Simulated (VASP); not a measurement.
# RbCaH3 (Pm-3m) in VASP: further runs, part 2 of 2

VASP 6.6.1. Earlier steps stand in the parts before.

### 4 Single point, HSE06+D3(BJ) (20.31 Å³/atom)

This run uses another cell than the first one, of 20.31 Å³/atom.

POSCAR reads:

```
RbCaH3
1.0
    4.6651563777      0.0000000000      0.0000000000
    0.0000000000      4.6651563777      0.0000000000
    0.0000000000      0.0000000000      4.6651563777
Rb Ca H
1 1 3
Direct
    0.0000000000      0.0000000000      0.0000000000
    0.5000000000      0.5000000000      0.5000000000
    0.0000000000      0.5000000000      0.5000000000
    0.5000000000      0.0000000000      0.5000000000
    0.5000000000      0.5000000000      0.0000000000
```

INCAR.step1 reads:

```
SYSTEM = RbCaH3
PREC     = Accurate       ! precision mode
ENCUT    = 520            ! plane-wave cutoff, eV
EDIFF    = 1E-5           ! SCF threshold, eV
ISMEAR   = 0              ! smearing method
SIGMA    = 0.01           ! smearing width, eV
LREAL    = .False.        ! projectors in reciprocal space
LASPH    = .True.         ! aspherical terms in the spheres
NELM     = 100            ! most SCF steps
ALGO     = Normal         ! electronic algorithm
ISIF     = 2              ! what is computed and relaxed
LWAVE    = .True.         ! write WAVECAR
LCHARG   = .False.        ! write CHGCAR
NBANDS   = 19             ! bands
GGA      = PE             ! functional
```

INCAR.step2 reads:

```
SYSTEM = RbCaH3
PREC     = Accurate       ! precision mode
ENCUT    = 520            ! plane-wave cutoff, eV
EDIFF    = 1E-7           ! SCF threshold, eV
ISMEAR   = 0              ! smearing method
SIGMA    = 0.01           ! smearing width, eV
LREAL    = .False.        ! projectors in reciprocal space
LASPH    = .True.         ! aspherical terms in the spheres
NELM     = 100            ! most SCF steps
ALGO     = Normal         ! electronic algorithm
ISIF     = 2              ! what is computed and relaxed
LWAVE    = .False.        ! write WAVECAR
LCHARG   = .False.        ! write CHGCAR
GGA      = PE             ! functional
LHFCALC  = .True.         ! exact exchange
HFSCREEN = 0.2079         ! screening, 1/A
PRECFOCK = Fast         
IVDW     = 12             ! dispersion correction
VDW_S6   = 1.0          
VDW_S8   = 2.31         
VDW_A1   = 0.383        
VDW_A2   = 5.685        
NBANDS   = 19             ! bands
ISTART   = 1
```

KPOINTS reads:

```
Automatic mesh
0
Gamma
  4 4 4
  0 0 0
```

Potentials or basis: VASP PAW PBE potentials, release 64 (Rb_sv, Ca_sv, H).

On the command line:

```bash
cat potpaw_PBE.64/Rb_sv/POTCAR potpaw_PBE.64/Ca_sv/POTCAR potpaw_PBE.64/H/POTCAR > POTCAR
cp INCAR.step1 INCAR
mpirun -np 1 vasp_std > vasp.out
cp INCAR.step2 INCAR
mpirun -np 1 vasp_std > vasp.out
```

OUTCAR:

```text
SYSTEM = RbCaH3
   PREC = Accurate
   ENCUT = 520
   EDIFF = 1E-7
   ISMEAR = 0
   LREAL = .False.
   LASPH = .True.
   NELM = 100
   ISIF = 2
   GGA = PE
   LHFCALC = .True.
   HFSCREEN = 0.2079
   PRECFOCK = Fast
   IVDW = 12
   ISTART = 1
 IVDW          = 12

 ion  position               nearest neighbor table
   1  0.000  0.000  0.000-   3 3.30   4 3.30   5 3.30   3 3.30   4 3.30   3 3.30   5 3.30   3 3.30
                             4 3.30   5 3.30   4 3.30   5 3.30   2 4.04   2 4.04   2 4.04   2 4.04
   2  0.500  0.500  0.500-   1 4.04   1 4.04   1 4.04   1 4.04   1 4.04   1 4.04   1 4.04   1 4.04

   3  0.000  0.500  0.500-   1 3.30   1 3.30   1 3.30   1 3.30
   4  0.500  0.000  0.500-   1 3.30   1 3.30   1 3.30   1 3.30
   5  0.500  0.500  0.000-   1 3.30   1 3.30   1 3.30   1 3.30

  LATTYP: Found a simple cubic cell.
 ALAT       =     4.6651563777

  Lattice vectors:

 A1 = (   4.6651563777,   0.0000000000,   0.0000000000)
 A2 = (   0.0000000000,   4.6651563777,   0.0000000000)
 A3 = (   0.0000000000,   0.0000000000,   4.6651563777)

Analysis of symmetry for initial positions (statically):
[... 176 lines left out ...]
 cond. band min:       2.1426847022   @ k =   0.5000   0.5000   0.0000
 fundamental gap:      4.4213181667
 Fermi energy:        -2.1149750604

 k-point     1 :       0.0000    0.0000    0.0000
  band No.  band energies     occupation
      1     -43.8610      2.00000
      2     -29.4223      2.00000
      3     -23.3844      2.00000
      4     -23.3844      2.00000
      5     -23.3844      2.00000
      6     -12.3160      2.00000
[... 197 lines left out ...]
      6     -12.4068      2.00000
[... 11 lines left out ...]
     18       7.8680      0.00000
     19       8.4578      0.00000

------------------------ aborting loop because EDIFF is reached ----------------------------------------

 Edisp (eV)   -0.79934

 E8    (eV) :    -0.5579

  FORCE on cell =-STRESS in cart. coord.  units (eV):
  Direction    XX          YY          ZZ          XY          YZ          ZX
  --------------------------------------------------------------------------------------
  -------------------------------------------------------------------------------------
  Total      -1.97528    -1.97528    -1.97528     0.00000    -0.00000    -0.00000
  in kB     -31.17030   -31.17030   -31.17030     0.00000    -0.00000    -0.00000
  external pressure =      -31.17 kB  Pullay stress =        0.00 kB

 VOLUME and BASIS-vectors are now :
 -----------------------------------------------------------------------------
  energy-cutoff  :      520.00
  volume of cell :      101.53
      direct lattice vectors                 reciprocal lattice vectors
     4.665156378  0.000000000  0.000000000     0.214355087  0.000000000  0.000000000
     0.000000000  4.665156378  0.000000000     0.000000000  0.214355087  0.000000000
     0.000000000  0.000000000  4.665156378     0.000000000  0.000000000  0.214355087

 POSITION                                       TOTAL-FORCE (eV/Angst)
 -----------------------------------------------------------------------------------
      0.00000      0.00000      0.00000         0.000000      0.000000      0.000000
      2.33258      2.33258      2.33258         0.000000      0.000000      0.000000
      0.00000      2.33258      2.33258         0.000000      0.000000      0.000000
      2.33258      0.00000      2.33258         0.000000      0.000000      0.000000
      2.33258      2.33258      0.00000         0.000000      0.000000      0.000000
 -----------------------------------------------------------------------------------
    total drift:                               -0.000000      0.000000      0.000000

  FREE ENERGIE OF THE ION-ELECTRON SYSTEM (eV)
  ---------------------------------------------------
  free  energy   TOTEN  =       -17.4411201653 eV

  energy  without entropy=      -17.4411201653  energy(sigma->0) =      -17.44112017
```

OUTCAR.step1:

```text
SYSTEM = RbCaH3
   PREC = Accurate
   ENCUT = 520
   EDIFF = 1E-5
   ISMEAR = 0
   LREAL = .False.
[... 439 lines left out ...]
      0.00000      2.33258      2.33258         0.000000      0.000000      0.000000
      2.33258      0.00000      2.33258         0.000000      0.000000      0.000000
      2.33258      2.33258      0.00000         0.000000      0.000000      0.000000
 -----------------------------------------------------------------------------------
    total drift:                                0.000000      0.000000      0.000000

  FREE ENERGIE OF THE ION-ELECTRON SYSTEM (eV)
  ---------------------------------------------------
  free  energy   TOTEN  =       -14.8903394131 eV

  energy  without entropy=      -14.8903394131  energy(sigma->0) =      -14.89033941
```

It took 5.5 min on 1 thread of Intel Xeon 6975P-C (Granite Rapids), shared host; peak memory 0.32 GiB.

What came out:

```yaml
Free_energy: -17.4411 eV
Pressure: -3.1 GPa
Band_gap_on_the_k_mesh: 4.42 eV (least direct gap 4.48 eV)
Dispersion_energy_per_atom: -0.160 eV
```

Levels at points of the mesh, in eV from the valence-band top:
```
           k point  band 7  band 8  band 9  band 10  band 11  band 12  band 13  band 14  band 15  band 16
(0.00, 0.00, 0.00)  -10.04  -10.04   -2.76    -0.21    -0.21     7.71     7.71     7.71     8.33     8.33
(0.50, 0.00, 0.00)  -10.03  -10.03   -1.55    -0.64     0.00     7.10     7.13     7.13     7.48     7.59
(0.50, 0.50, 0.00)  -10.15  -10.02   -1.05    -0.06    -0.06     4.42     6.51     6.51     6.99     7.94
(0.50, 0.50, 0.50)  -10.13  -10.13   -0.19    -0.19    -0.19     5.70     5.70     5.70     6.60     7.99
```

Caveat: the cell stands under tension; the PAW data sets were made with another functional, which shifts forces and pressure a little. A k mesh can miss the band edges.

### 5 The runs side by side

| level | cell | gap on the mesh (eV) | pressure (GPa) |
| --- | --- | --- | --- |
| HSE06+D3(BJ) | a = 4.607 Å, 5 atoms | 4.47 | -2.5 |
| HSE06 | a = 4.665 Å, 5 atoms | 4.42 | -1.9 |
| HSE06+D3(BJ) | a = 4.665 Å, 5 atoms | 4.42 | -3.1 |

Alike in all rows: task single point; potentials or basis VASP PAW PBE potentials, release 64 (Rb_sv, Ca_sv, H); no spin polarisation; k mesh 4 × 4 × 4; cutoff (eV) 520; smearing gaussian 0.01 eV.

Caveats: the PAW data sets were made with another functional, which shifts forces and pressure a little; the cell stands under tension (at least some runs).

Total energies depend on the potentials used, so only differences within one code and one set of settings carry meaning.
